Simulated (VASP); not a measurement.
# InRh (P4mm) in VASP: a series of runs

The runs below take InRh through single point, with r2SCAN.

Program: VASP 6.6.1. These are calculated values, not measurements. Logs are shortened: lines on timing, memory, paths and dates and some standing lists are left out, and cuts for length are marked.

## (1) The cell of the first run

The structure is tetragonal, space group P4mm (No. 99). The conventional cell has a = 3.196 Å, b = 3.196 Å, c = 3.196 Å, α = 90.00°, β = 90.00°, γ = 90.00°. Within 3.6 Å of In (site symmetry 4mm) lie 8 Rh at 2.75 to 2.79 Å and 6 In at 3.20 Å. Rh (site symmetry 4mm) has 8 In at 2.75 to 2.79 Å and 6 Rh at 3.20 Å within 3.6 Å.

## (2) Single point, r2SCAN (all In atoms moved +0.037 Å, as atom 1 along Cartesian [0 1 0])

POSCAR

```
InRh
1.0
    3.1960000000      0.0000000000      0.0000000000
    0.0000000000      3.1960000000      0.0000000000
    0.0000000000      0.0000000000      3.1960000000
In Rh
1 1
Direct
    0.5000000000      0.5117334168      0.5000000000
    0.0000000000      0.0000000000      0.0000000000
```

INCAR.step1

```
SYSTEM = InRh
PREC = Accurate
ENCUT = 520
ISMEAR = 0
SIGMA = 0.15
LREAL = .FALSE.
LASPH = .TRUE.
NELM = 80
NBANDS = 21
GGA = PE
ALGO = Normal
EDIFF = 1E-4
LWAVE = .TRUE.
LCHARG = .FALSE.
```

INCAR.step2

```
SYSTEM = InRh
PREC = Accurate
ENCUT = 520
EDIFF = 1E-7
ISMEAR = 0
SIGMA = 0.15
LREAL = .FALSE.
LASPH = .TRUE.
NELM = 80
ALGO = Normal
ISIF = 2
LWAVE = .FALSE.
LCHARG = .FALSE.
METAGGA = R2SCAN
LMIXTAU = .TRUE.
NBANDS = 21
ISTART = 1
```

KPOINTS

```
regular mesh
0
G
  16 16 16
  0 0 0
```

Potentials or basis: VASP PAW PBE potentials, release 64 (In_d, Rh_pv).

Command:

```console
$ cat potpaw_PBE.64/In_d/POTCAR potpaw_PBE.64/Rh_pv/POTCAR > POTCAR
$ cp INCAR.step1 INCAR
$ mpirun -np 1 vasp_std > vasp.out
$ cp INCAR.step2 INCAR
$ mpirun -np 1 vasp_std > vasp.out
```

OUTCAR:

```text
SYSTEM = InRh
   PREC = Accurate
   ENCUT = 520
   EDIFF = 1E-7
   ISMEAR = 0
   LREAL = .FALSE.
   LASPH = .TRUE.
   NELM = 80
   ISIF = 2
   METAGGA = R2SCAN
   ISTART = 1

 ion  position               nearest neighbor table
   1  0.500  0.512  0.500-   2 2.75   2 2.75   2 2.75   2 2.75   2 2.79   2 2.79   2 2.79   2 2.79

   2  0.000  0.000  0.000-   1 2.75   1 2.75   1 2.75   1 2.75   1 2.79   1 2.79   1 2.79   1 2.79

  LATTYP: Found a simple cubic cell.
 ALAT       =     3.1960000000

  Lattice vectors:

 A1 = (   3.1960000000,   0.0000000000,   0.0000000000)
 A2 = (   0.0000000000,   3.1960000000,   0.0000000000)
 A3 = (   0.0000000000,   0.0000000000,   3.1960000000)

Analysis of symmetry for initial positions (statically):
=====================================================================
 Subroutine PRICEL returns:
 Original cell was already a primitive cell.

 Routine SETGRP: Setting up the symmetry group for a
 simple cubic supercell.

 Subroutine GETGRP returns: Found  8 space group operations
 (whereof  8 operations were pure point group operations)
 out of a pool of 48 trial point group operations.

The static configuration has the point symmetry C_4v.

Analysis of symmetry for dynamics (positions and initial velocities):
=====================================================================
 Subroutine PRICEL returns:
 Original cell was already a primitive cell.

 Routine SETGRP: Setting up the symmetry group for a
 simple cubic supercell.

 Subroutine GETGRP returns: Found  8 space group operations
 (whereof  8 operations were pure point group operations)
 out of a pool of 48 trial point group operations.

The dynamic configuration has the point symmetry C_4v.

 Subroutine INISYM returns: Found  8 space group operations
 (whereof  8 operations are pure point group operations),
 and found     1 'primitive' translations

----------------------------------------------------------------------------------------

                                     Primitive cell

  volume of cell :      32.6453

  direct lattice vectors                    reciprocal lattice vectors
     3.196000000  0.000000000  0.000000000     0.312891114  0.000000000  0.000000000
     0.000000000  3.196000000  0.000000000     0.000000000  0.312891114  0.000000000
     0.000000000  0.000000000  3.196000000     0.000000000  0.000000000  0.312891114

  length of vectors
[... 80 lines left out ...]
   ENCUT  =  520.0 eV  38.22 Ry    6.18 a.u.   5.94  5.94  5.94*2*pi/ulx,y,z
   NELM   =     80;   NELMIN=  2; NELMDL=  0     # of ELM steps
   EDIFF  = 0.1E-06   stopping-criterion for ELM
   LREAL  =      F    real-space projection
   EDIFFG = 0.1E-05   stopping-criterion for IOM
   NSW    =      0    number of steps for IOM
   IBRION =     -1    ionic relax: 0-MD 1-quasi-New 2-CG
   NFREE  =      0    steps in history (QN), initial steepest desc. (CG)
   ISIF   =      2    stress and relaxation
   ISYM   =      2    0-nonsym 1-usesym 2-fastsym
   POTIM  = 0.5000    time-step for ionic-motion
   TEBEG  =    0.0;   TEEND  =   0.0 temperature during run
   PSTRESS=    0.0 pullay stress
   NELECT =      28.0000    total number of electrons
   NUPDOWN=      -1.0000    fix difference up-down
   EMIN   =  10.00;   EMAX   =-10.00  energy-range for DOS
   EFERMI =   0.00;   METHOD = LEGACY
   ISMEAR =     0;   SIGMA  =   0.15  broadening in eV -4-tet -1-fermi 0-gaus
   EFERMI_NEDOS =   21; number of points for ismear=-14 and -15
   IALGO  =     38    algorithm
   IMIX   =      4    mixing-type and parameters
     AMIX     =   0.40;   BMIX     =  1.00
     AMIX_MAG =   1.60;   BMIX_MAG =  1.00
  volume/ion in A,a.u.               =      16.32       110.15
  Fermi-wavevector in a.u.,A,eV,Ry     =   1.555443  2.939361 32.917971  2.419403
  Thomas-Fermi vector in A             =   2.659383
   LORBIT       =      0    0 simple, 1 ext, 2 COOP (PROOUT), +10 PAW based schemes
   METAGGA = R2SCAN    functional components
   LHFCALC =     F    Hartree Fock is set to
   AEXX    =    0.0000 exact exchange contribution
   IVDW    =     0    specifies the selected vdW correction
   LEPSILON=     F    determine dielectric tensor
   LRPA    =     F    only Hartree local field effects (RPA)
 non-spin polarized calculation
 Gauss-broadening in eV      SIGMA  =   0.15
  energy-cutoff  :      520.00
  volume of cell :       32.65
 maximum number of plane-waves:       912
 NGX is ok and might be reduce to    24
   NGX = 11   NGY = 11   NGZ = 11

 number of electron      27.9999998 magnetization

 Free energy of the ion-electron system (eV)
  ---------------------------------------------------
  ext. energy  EPLUGINS =         0.00000000
  ---------------------------------------------------
  free energy    TOTEN  =       -47.71857828 eV

  energy without entropy =      -47.70586139  energy(sigma->0) =      -47.71221983

 E-fermi :  11.5515     XC(G=0): -13.8867

 val. band max:       11.5468326653   @ k =   0.1875   0.5000   0.4375
 cond. band min:      11.5621472192   @ k =   0.5000   0.2500   0.0625
 fundamental gap:      0.0153145539
 Fermi energy:        11.5515307514

 k-point     1 :       0.0000    0.0000    0.0000
  band No.  band energies     occupation
      1     -36.0505      2.00000
      2     -36.0505      2.00000
      3     -36.0501      2.00000
      4      -4.0831      2.00000
      5      -4.0828      2.00000
      6      -3.5605      2.00000
[... 565 lines left out ...]
     20      27.1488      0.00000
     21      27.6626      0.00000

 [... further k-points ...]

------------------------ aborting loop because EDIFF is reached ----------------------------------------

  FORCE on cell =-STRESS in cart. coord.  units (eV):
  Direction    XX          YY          ZZ          XY          YZ          ZX
  --------------------------------------------------------------------------------------
  -------------------------------------------------------------------------------------
  Total        0.4820474      0.4630595      0.4820474      0.0000000      0.0000000      0.0000000
  in kB       23.6581101     22.7262151     23.6581101      0.0000000      0.0000000      0.0000000
  external PRESSURE =      23.3474785 kB  Pullay stress =       0.0000000 kB

 VOLUME and BASIS-vectors are now :
 -----------------------------------------------------------------------------
  energy-cutoff  :      520.00
  volume of cell :       32.65
      direct lattice vectors                 reciprocal lattice vectors
     3.196000000  0.000000000  0.000000000     0.312891114  0.000000000  0.000000000
     0.000000000  3.196000000  0.000000000     0.000000000  0.312891114  0.000000000
     0.000000000  0.000000000  3.196000000     0.000000000  0.000000000  0.312891114

 POSITION                                       TOTAL-FORCE (eV/Angst)
 -----------------------------------------------------------------------------------
      1.59800      1.63550      1.59800         0.000000     -0.246139      0.000000
      0.00000      0.00000      0.00000         0.000000      0.246139     -0.000000
 -----------------------------------------------------------------------------------
    total drift:                                0.000000      0.000083     -0.000002

  FREE ENERGIE OF THE ION-ELECTRON SYSTEM (eV)
  ---------------------------------------------------
  free  energy   TOTEN  =       -47.7185782833 eV

  energy  without entropy=      -47.7058613866  energy(sigma->0) =      -47.71221983
```

OSZICAR.step1:

```text
N       E                     dE             d eps       ncg     rms          rms(c)
DAV:   1     0.261381182218E+03    0.26138E+03   -0.15501E+04 18197   0.190E+03
DAV:   2     0.204537098643E+01   -0.25934E+03   -0.25022E+03 17440   0.456E+02
DAV:   3    -0.105256001051E+02   -0.12571E+02   -0.12430E+02 19512   0.106E+02
DAV:   4    -0.108102997401E+02   -0.28470E+00   -0.28456E+00 19627   0.153E+01
DAV:   5    -0.108220543394E+02   -0.11755E-01   -0.11754E-01 23743   0.315E+00    0.807E+00
DAV:   6    -0.106278198109E+02    0.19423E+00   -0.56054E-01 20298   0.916E+00    0.339E+00
DAV:   7    -0.105918459194E+02    0.35974E-01   -0.15997E-01 22224   0.493E+00    0.185E+00
DAV:   8    -0.105803496404E+02    0.11496E-01   -0.42235E-02 22134   0.173E+00    0.445E-01
DAV:   9    -0.105792762217E+02    0.10734E-02   -0.23023E-03 21191   0.666E-01    0.448E-02
DAV:  10    -0.105792731080E+02    0.31137E-05   -0.32905E-05 10530   0.999E-02
   1 F= -.10579273E+02 E0= -.10572364E+02  d E =-.138180E-01
```

Wall time 3.1 min (1 thread of Intel Xeon 6975P-C (Granite Rapids), shared host); peak memory 0.37 GiB.

What came out:

- Free energy: -47.7186 eV
- Pressure: 2.3 GPa
- Largest force: 0.246 eV/Å
- Band gap on the k mesh: zero (band 14 reaches 13.25 eV, above the bottom of band 15 at 10.99 eV)

Forces on the atoms (eV/Å):
```
In   0.000 -0.246  0.000
Rh   0.000  0.246  0.000
```

Caveat: the cell differs from its parent crystal (all In atoms moved +0.037 Å, as atom 1 along Cartesian [0 1 0]); the PAW data sets were made with another functional, which shifts forces and pressure a little; spin-orbit coupling is left out, which moves the levels of the heavy elements.

## (3) Single point, r2SCAN (all In atoms moved +0.013 Å, as atom 1 along Cartesian [0 1 0])

POSCAR, as its differences from that of step 2:

```diff
@@ -8,3 +8,3 @@
 Direct
-    0.5000000000      0.5117334168      0.5000000000
+    0.5000000000      0.5039111389      0.5000000000
     0.0000000000      0.0000000000      0.0000000000
```

INCAR.step1

```
SYSTEM = InRh
PREC = Accurate
ENCUT = 520
ISMEAR = 0
SIGMA = 0.15
LREAL = .False.
LASPH = .True.
NELM = 60
NBANDS = 21
GGA = PE
ALGO = Normal
EDIFF = 1E-4
LWAVE = .True.
LCHARG = .False.
```

INCAR.step2

```
SYSTEM = InRh
PREC = Accurate
ENCUT = 520
EDIFF = 1E-6
ISMEAR = 0
SIGMA = 0.15
LREAL = .False.
LASPH = .True.
NELM = 60
ALGO = Normal
ISIF = 2
LWAVE = .False.
LCHARG = .False.
METAGGA = R2SCAN
LMIXTAU = .True.
NBANDS = 21
ISTART = 1
```

KPOINTS

```
Automatic mesh
0
Gamma
  16 16 16
  0 0 0
```

Potentials or basis: VASP PAW PBE potentials, release 64 (In_d, Rh_pv).

Command:

```console
$ cat potpaw_PBE.64/In_d/POTCAR potpaw_PBE.64/Rh_pv/POTCAR > POTCAR
$ cp INCAR.step1 INCAR
$ mpirun -np 1 vasp_std > vasp.out
$ cp INCAR.step2 INCAR
$ mpirun -np 1 vasp_std > vasp.out
```

Wall time 3.1 min (1 thread of Intel Xeon 6975P-C (Granite Rapids), shared host); peak memory 0.37 GiB.

It converged, with:

| Property | Result |
| --- | --- |
| Free energy | -47.7227 eV |
| Pressure | 2.2 GPa |
| Largest force | 0.082 eV/Å |
| Band gap on the k mesh | zero (band 14 reaches 13.26 eV, above the bottom of band 15 at 10.99 eV) |

Forces in eV/Å, atoms in the order of the input:
```
In   0.000 -0.082  0.000
Rh   0.000  0.082  0.000
```

Levels at points of the mesh, in eV from the Fermi level:
```
           k point  band 12  band 13  band 14  band 15  band 16  band 17
(0.00, 0.00, 0.00)    -1.37    -1.37    -1.37     4.90     4.90     4.90
(0.50, 0.00, 0.00)    -2.81    -2.81    -1.49     0.04    10.43    11.39
(0.00, 0.50, 0.00)    -2.81    -2.81    -1.49     0.04    10.43    11.39
(0.50, 0.50, 0.00)    -2.46    -1.97    -1.97    -0.56     3.13     3.81
(0.50, 0.00, 0.50)    -2.46    -1.97    -1.97    -0.56     3.13     3.81
(0.50, 0.50, 0.50)    -0.50    -0.50     0.65     4.40     4.40     4.40
```

Caveat: the cell differs from its parent crystal (all In atoms moved +0.013 Å, as atom 1 along Cartesian [0 1 0]); the PAW data sets were made with another functional, which shifts forces and pressure a little; spin-orbit coupling is left out, which moves the levels of the heavy elements.

[end of part 1 of 2]
